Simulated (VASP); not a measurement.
# Li2GeF6 (P4_2/mnm) in VASP: electric field gradients with r2SCAN

Aim: the electric field gradients of Li2GeF6 with r2SCAN.

All numbers are computed with VASP 6.6.1; they aren't measurements. Logs are shortened: lines on timing, memory, paths and dates and some standing lists are left out, and cuts for length are marked.

### Step 1. The cell of the first run

The structure is tetragonal, space group P4_2/mnm (No. 136). The conventional cell has a = 4.538 Å, b = 4.538 Å, c = 8.723 Å, α = 90.00°, β = 90.00°, γ = 90.00°. Within 2.6 Å of Li (site symmetry 2mm) lie 6 F at 1.98 to 2.04 Å. Within 2.4 Å of Ge (site symmetry mmm) lie 6 F at 1.81 Å. F (site symmetry m2m) has 1 Ge at 1.81 Å and 2 Li at 1.99 Å within 2.4 Å. F (site symmetry m) has 1 Ge at 1.81 Å and 2 Li at 1.98 to 2.04 Å and 10 F at 2.46 to 2.89 Å within 2.9 Å.

### Step 2. Electric field gradients, r2SCAN

The input, POSCAR:

```
Li2GeF6
1.0
    4.5379237500      0.0000000000      0.0000000000
    0.0000000000      4.5379237500      0.0000000000
    0.0000000000      0.0000000000      8.7232885300
Li Ge F
4 2 12
Direct
    0.0000000000      0.0000000000      0.3379161900
    0.5000000000      0.5000000000      0.8379161900
    0.5000000000      0.5000000000      0.1620838100
    0.0000000000      0.0000000000      0.6620838100
    0.0000000000      0.0000000000      0.0000000000
    0.5000000000      0.5000000000      0.5000000000
    0.2176411800      0.7823588200      0.5000000000
    0.6917327400      0.6917327400      0.6519850500
    0.2823588200      0.2823588200      0.0000000000
    0.7176411800      0.7176411800      0.0000000000
    0.7823588200      0.2176411800      0.5000000000
    0.1917327400      0.8082672600      0.8480149500
    0.3082672600      0.3082672600      0.3480149500
    0.6917327400      0.6917327400      0.3480149500
    0.8082672600      0.1917327400      0.8480149500
    0.8082672600      0.1917327400      0.1519850500
    0.1917327400      0.8082672600      0.1519850500
    0.3082672600      0.3082672600      0.6519850500
```

The input, INCAR.step1:

```
SYSTEM = Li2GeF6
PREC = Accurate
ENCUT = 520
ISMEAR = -1
SIGMA = 0.02
LREAL = Auto
LASPH = .True.
NELM = 100
NBANDS = 77
GGA = PE
ALGO = Normal
EDIFF = 1E-4
LWAVE = .True.
LCHARG = .False.
```

The input, INCAR.step2:

```
SYSTEM = Li2GeF6
PREC = Accurate
ENCUT = 520
EDIFF = 1E-8
ISMEAR = -1
SIGMA = 0.02
LREAL = Auto
LASPH = .True.
NELM = 100
ALGO = Normal
ISIF = 2
LWAVE = .False.
LCHARG = .False.
METAGGA = R2SCAN
LMIXTAU = .True.
LEFG = .True.
NBANDS = 77
ISTART = 1
```

The input, KPOINTS:

```
regular mesh
0
Gamma
  5 5 3
  0 0 0
```

Potentials or basis: VASP PAW PBE potentials, release 64 (Li_sv, Ge_d, F).

On the command line:

```sh
$ cat potpaw_PBE.64/Li_sv/POTCAR potpaw_PBE.64/Ge_d/POTCAR potpaw_PBE.64/F/POTCAR > POTCAR
$ cp INCAR.step1 INCAR
$ mpirun -np 1 vasp_std > vasp.out
$ cp INCAR.step2 INCAR
$ mpirun -np 1 vasp_std > vasp.out
```

OUTCAR:

```text
SYSTEM = Li2GeF6
   PREC = Accurate
   ENCUT = 520
   EDIFF = 1E-8
   ISMEAR = -1
   LREAL = Auto
   LASPH = .True.
   NELM = 100
   ISIF = 2
   METAGGA = R2SCAN
   ISTART = 1

 ion  position               nearest neighbor table
   1  0.000  0.000  0.338-  13 1.98  14 1.98   7 1.99  11 1.99  16 2.04  17 2.04
   2  0.500  0.500  0.838-  12 1.98  15 1.98   9 1.99  10 1.99   8 2.04  18 2.04
   3  0.500  0.500  0.162-  16 1.98  17 1.98   9 1.99  10 1.99  13 2.04  14 2.04
   4  0.000  0.000  0.662-   8 1.98  18 1.98  11 1.99   7 1.99  15 2.04  12 2.04
   5  0.000  0.000  0.000-  12 1.81  15 1.81  16 1.81  17 1.81   9 1.81  10 1.81
   6  0.500  0.500  0.500-   8 1.81  13 1.81  14 1.81  18 1.81  11 1.81   7 1.81
   7  0.218  0.782  0.500-   6 1.81   4 1.99   1 1.99
   8  0.692  0.692  0.652-   6 1.81   4 1.98   2 2.04
   9  0.282  0.282  0.000-   5 1.81   3 1.99   2 1.99
  10  0.718  0.718  0.000-   5 1.81   3 1.99   2 1.99
  11  0.782  0.218  0.500-   6 1.81   4 1.99   1 1.99
  12  0.192  0.808  0.848-   5 1.81   2 1.98   4 2.04
  13  0.308  0.308  0.348-   6 1.81   1 1.98   3 2.04
  14  0.692  0.692  0.348-   6 1.81   1 1.98   3 2.04
  15  0.808  0.192  0.848-   5 1.81   2 1.98   4 2.04
  16  0.808  0.192  0.152-   5 1.81   3 1.98   1 2.04
  17  0.192  0.808  0.152-   5 1.81   3 1.98   1 2.04
  18  0.308  0.308  0.652-   6 1.81   4 1.98   2 2.04

  LATTYP: Found a simple tetragonal cell.
 ALAT       =     4.5379237500
 C/A-ratio  =     1.9223083089

  Lattice vectors:

 A1 = (   4.5379237500,   0.0000000000,   0.0000000000)
 A2 = (   0.0000000000,   4.5379237500,   0.0000000000)
 A3 = (   0.0000000000,   0.0000000000,   8.7232885300)

Analysis of symmetry for initial positions (statically):
=====================================================================
 Subroutine PRICEL returns:
 Original cell was already a primitive cell.

 Routine SETGRP: Setting up the symmetry group for a
 simple tetragonal supercell.

 Subroutine GETGRP returns: Found 16 space group operations
 (whereof  8 operations were pure point group operations)
 out of a pool of 16 trial point group operations.

The static configuration has the point symmetry D_2h.
 The point group associated with its full space group is D_4h.

Analysis of symmetry for dynamics (positions and initial velocities):
=====================================================================
 Subroutine PRICEL returns:
 Original cell was already a primitive cell.

 Routine SETGRP: Setting up the symmetry group for a
 simple tetragonal supercell.

 Subroutine GETGRP returns: Found 16 space group operations
 (whereof  8 operations were pure point group operations)
 out of a pool of 16 trial point group operations.

The dynamic configuration has the point symmetry D_2h.
 The point group associated with its full space group is D_4h.

 Subroutine INISYM returns: Found 16 space group operations
 (whereof  8 operations are pure point group operations),
 and found     1 'primitive' translations

----------------------------------------------------------------------------------------

                                     Primitive cell

  volume of cell :     179.6365

  direct lattice vectors                    reciprocal lattice vectors
     4.537923750  0.000000000  0.000000000     0.220365095  0.000000000  0.000000000
     0.000000000  4.537923750  0.000000000     0.000000000  0.220365095  0.000000000
     0.000000000  0.000000000  8.723288530     0.000000000  0.000000000  0.114635667

  length of vectors
     4.537923750  4.537923750  8.723288530     0.220365095  0.220365095  0.114635667

  position of ions in fractional coordinates (direct lattice)
     0.000000000  0.000000000  0.337916190
     0.500000000  0.500000000  0.837916190
     0.500000000  0.500000000  0.162083810
     0.000000000  0.000000000  0.662083810
     0.000000000  0.000000000  0.000000000
     0.500000000  0.500000000  0.500000000
[... 10 lines left out ...]
     0.191732740  0.808267260  0.151985050
     0.308267260  0.308267260  0.651985050
[... 86 lines left out ...]
   ISIF   =      2    stress and relaxation
   ISYM   =      2    0-nonsym 1-usesym 2-fastsym
   POTIM  = 0.5000    time-step for ionic-motion
   TEBEG  =    0.0;   TEEND  =   0.0 temperature during run
   PSTRESS=    0.0 pullay stress
   NELECT =     124.0000    total number of electrons
   NUPDOWN=      -1.0000    fix difference up-down
   EMIN   =  10.00;   EMAX   =-10.00  energy-range for DOS
   EFERMI =   0.00;   METHOD = LEGACY
   ISMEAR =    -1;   SIGMA  =   0.02  broadening in eV -4-tet -1-fermi 0-gaus
   EFERMI_NEDOS =   21; number of points for ismear=-14 and -15
   IALGO  =     38    algorithm
   IMIX   =      4    mixing-type and parameters
     AMIX     =   0.40;   BMIX     =  1.00
     AMIX_MAG =   1.60;   BMIX_MAG =  1.00
  volume/ion in A,a.u.               =       9.98        67.35
  Fermi-wavevector in a.u.,A,eV,Ry     =   1.446829  2.734110 28.481265  2.093314
  Thomas-Fermi vector in A             =   2.564853
   LORBIT       =      0    0 simple, 1 ext, 2 COOP (PROOUT), +10 PAW based schemes
   METAGGA = R2SCAN    functional components
   LHFCALC =     F    Hartree Fock is set to
   AEXX    =    0.0000 exact exchange contribution
   IVDW    =     0    specifies the selected vdW correction
   LEPSILON=     F    determine dielectric tensor
   LRPA    =     F    only Hartree local field effects (RPA)
 non-spin polarized calculation
  energy-cutoff  :      520.00
  volume of cell :      179.64
 maximum number of plane-waves:      4861
 NGX is ok and might be reduce to    36
   NGX = 17   NGY = 17   NGZ = 33

 number of electron     124.0000013 magnetization

 Free energy of the ion-electron system (eV)
  ---------------------------------------------------
  ext. energy  EPLUGINS =         0.00000000
  ---------------------------------------------------
  free energy    TOTEN  =      -127.92284197 eV

  energy without entropy =     -127.92284197  energy(sigma->0) =     -127.92284197

 E-fermi :  -1.2615     XC(G=0): -10.6243

 val. band max:       -1.6747425646   @ k =   0.0000   0.0000   0.0000
 cond. band min:       5.4466153804   @ k =   0.0000   0.0000   0.0000
 fundamental gap:      7.1213579450
 Fermi energy:        -1.2615066593

 k-point     1 :       0.0000    0.0000    0.0000
  band No.  band energies     occupation
      1     -43.6609      2.00000
      2     -43.6557      2.00000
      3     -43.6511      2.00000
      4     -43.6460      2.00000
      5     -25.3346      2.00000
      6     -25.3346      2.00000
[... 913 lines left out ...]
     73      13.7106      0.00000
     74      14.1214      0.00000
 [bands above 74 left out]

------------------------ aborting loop because EDIFF is reached ----------------------------------------

  FORCE on cell =-STRESS in cart. coord.  units (eV):
  Direction    XX          YY          ZZ          XY          YZ          ZX
  --------------------------------------------------------------------------------------
  -------------------------------------------------------------------------------------
  Total        0.2111121      0.2111121      0.1952936      0.0000000      0.0000000      0.0000000
  in kB        1.8829076      1.8829076      1.7418229      0.0000000      0.0000000      0.0000000
  external PRESSURE =       1.8358794 kB  Pullay stress =       0.0000000 kB

 VOLUME and BASIS-vectors are now :
 -----------------------------------------------------------------------------
  energy-cutoff  :      520.00
  volume of cell :      179.64
      direct lattice vectors                 reciprocal lattice vectors
     4.537923750  0.000000000  0.000000000     0.220365095  0.000000000  0.000000000
     0.000000000  4.537923750  0.000000000     0.000000000  0.220365095  0.000000000
     0.000000000  0.000000000  8.723288530     0.000000000  0.000000000  0.114635667

 POSITION                                       TOTAL-FORCE (eV/Angst)
 -----------------------------------------------------------------------------------
      0.00000      0.00000      2.94774         0.000000     -0.000000     -0.010923
      2.26896      2.26896      7.30938         0.000000     -0.000000     -0.010923
      2.26896      2.26896      1.41390         0.000000     -0.000000      0.010923
      0.00000      0.00000      5.77555         0.000000     -0.000000      0.010923
      0.00000      0.00000      0.00000         0.000000     -0.000000     -0.000000
      2.26896      2.26896      4.36164         0.000000     -0.000000     -0.000000
[... 10 lines left out ...]
      0.87007      3.66786      1.32581        -0.008446      0.008446     -0.001770
      1.39889      1.39889      5.68745         0.008446      0.008446     -0.001770
 -----------------------------------------------------------------------------------
    total drift:                                0.000000      0.000000      0.000000

  FREE ENERGIE OF THE ION-ELECTRON SYSTEM (eV)
  ---------------------------------------------------
  free  energy   TOTEN  =      -127.9228419680 eV

  energy  without entropy=     -127.9228419680  energy(sigma->0) =     -127.92284197

 Electric field gradients (V/A^2)
---------------------------------------------------------------------
 ion       V_xx      V_yy      V_zz      V_xy      V_xz      V_yz
---------------------------------------------------------------------
   1      -0.307    -0.307     0.614    -0.001    -0.000     0.000
   2      -0.307    -0.307     0.614     0.001    -0.000    -0.000
   3      -0.307    -0.307     0.614     0.001     0.000    -0.000
   4      -0.307    -0.307     0.614    -0.001    -0.000     0.000
   5       7.182     7.182   -14.364    -1.851    -0.000     0.000
   6       7.182     7.182   -14.364     1.851    -0.000     0.000
[... 10 lines left out ...]
  17     -27.475   -27.475    54.949   -59.230    66.002   -66.002
  18     -27.475   -27.475    54.949    59.230   -66.002   -66.002
---------------------------------------------------------------------

 Electric field gradients after diagonalization (V/A^2)
 (convention: |V_zz| > |V_xx| > |V_yy|)
----------------------------------------------------------------------
 ion       V_xx      V_yy      V_zz     asymmetry (V_yy - V_xx)/ V_zz
----------------------------------------------------------------------
   1      -0.308    -0.306     0.614       0.004
   2      -0.308    -0.306     0.614       0.004
   3      -0.308    -0.306     0.614       0.004
   4      -0.308    -0.306     0.614       0.004
   5       9.033     5.331   -14.364       0.258
   6       9.033     5.331   -14.364       0.258
[... 10 lines left out ...]
  17     -86.704   -50.707   137.411       0.262
  18     -86.704   -50.707   137.411       0.262
----------------------------------------------------------------------

           NMR quadrupolar parameters

 Cq : quadrupolar parameter    Cq=e*Q*V_zz/h
 eta: asymmetry parameters     (V_yy - V_xx)/ V_zz
 Q  : nuclear electric quadrupole moment in mb (millibarn)
----------------------------------------------------------------------
 ion       Cq(MHz)       eta       Q (mb)
----------------------------------------------------------------------
   1       0.001       0.004       1.000
   2       0.001       0.004       1.000
   3       0.001       0.004       1.000
   4       0.001       0.004       1.000
   5      -0.035       0.258       1.000
   6      -0.035       0.258       1.000
[... 10 lines left out ...]
  17       0.332       0.262       1.000
  18       0.332       0.262       1.000
----------------------------------------------------------------------
```

It took 8.8 min on 1 thread of Intel Xeon Platinum 8559C (Emerald Rapids), shared host; peak memory 0.35 GiB.

Results:

- Free energy: -127.9228 eV
- Largest force: 0.012 eV/Å
- Band gap on the k mesh: 7.12 eV
- Largest electric field gradient by atom: Li +0.6; Ge -14.4; F +142.5, +137.4 (each value once) V/Å²

Forces on the atoms (eV/Å):
```
Li   0.000  0.000 -0.011
Li   0.000  0.000 -0.011
Li   0.000  0.000  0.011
Li   0.000  0.000  0.011
Ge   0.000  0.000  0.000
Ge   0.000  0.000  0.000
F    0.005 -0.005  0.000
F   -0.008 -0.008 -0.002
F   -0.005 -0.005  0.000
F    0.005  0.005  0.000
F   -0.005  0.005  0.000
F   -0.008  0.008  0.002
F    0.008  0.008  0.002
F   -0.008 -0.008  0.002
F    0.008 -0.008  0.002
F    0.008 -0.008 -0.002
F   -0.008  0.008 -0.002
F    0.008  0.008 -0.002
```

Electric field gradients, principal values (V/Å²):
| atom | least | middle | greatest (by size) |
| --- | --- | --- | --- |
| 1 Li | -0.306 | -0.308 | 0.614 |
| 2 Li | -0.306 | -0.308 | 0.614 |
| 3 Li | -0.306 | -0.308 | 0.614 |
| 4 Li | -0.306 | -0.308 | 0.614 |
| 5 Ge | 5.331 | 9.033 | -14.364 |
| 6 Ge | 5.331 | 9.033 | -14.364 |
| 7 F | -56.937 | -85.566 | 142.503 |
| 8 F | -50.707 | -86.704 | 137.411 |
| 9 F | -56.937 | -85.566 | 142.503 |
| 10 F | -56.937 | -85.566 | 142.503 |
| 11 F | -56.937 | -85.566 | 142.503 |
| 12 F | -50.707 | -86.704 | 137.411 |
| 13 F | -50.707 | -86.704 | 137.411 |
| 14 F | -50.707 | -86.704 | 137.411 |
| 15 F | -50.707 | -86.704 | 137.411 |
| 16 F | -50.707 | -86.704 | 137.411 |
| 17 F | -50.707 | -86.704 | 137.411 |
| 18 F | -50.707 | -86.704 | 137.411 |

Caveat: the cutoff is under 1.25 times the usual one of these potentials, so pressure, stress and relaxed cells hold a basis-set (Pulay) error; without QUAD_EFG the Cq values of the log hold for a quadrupole moment of 1 mb, not for the nuclei; the PAW data sets were made with another functional, which shifts forces and pressure a little; an odd mesh through Γ misses points on the zone boundary, where band edges can lie.
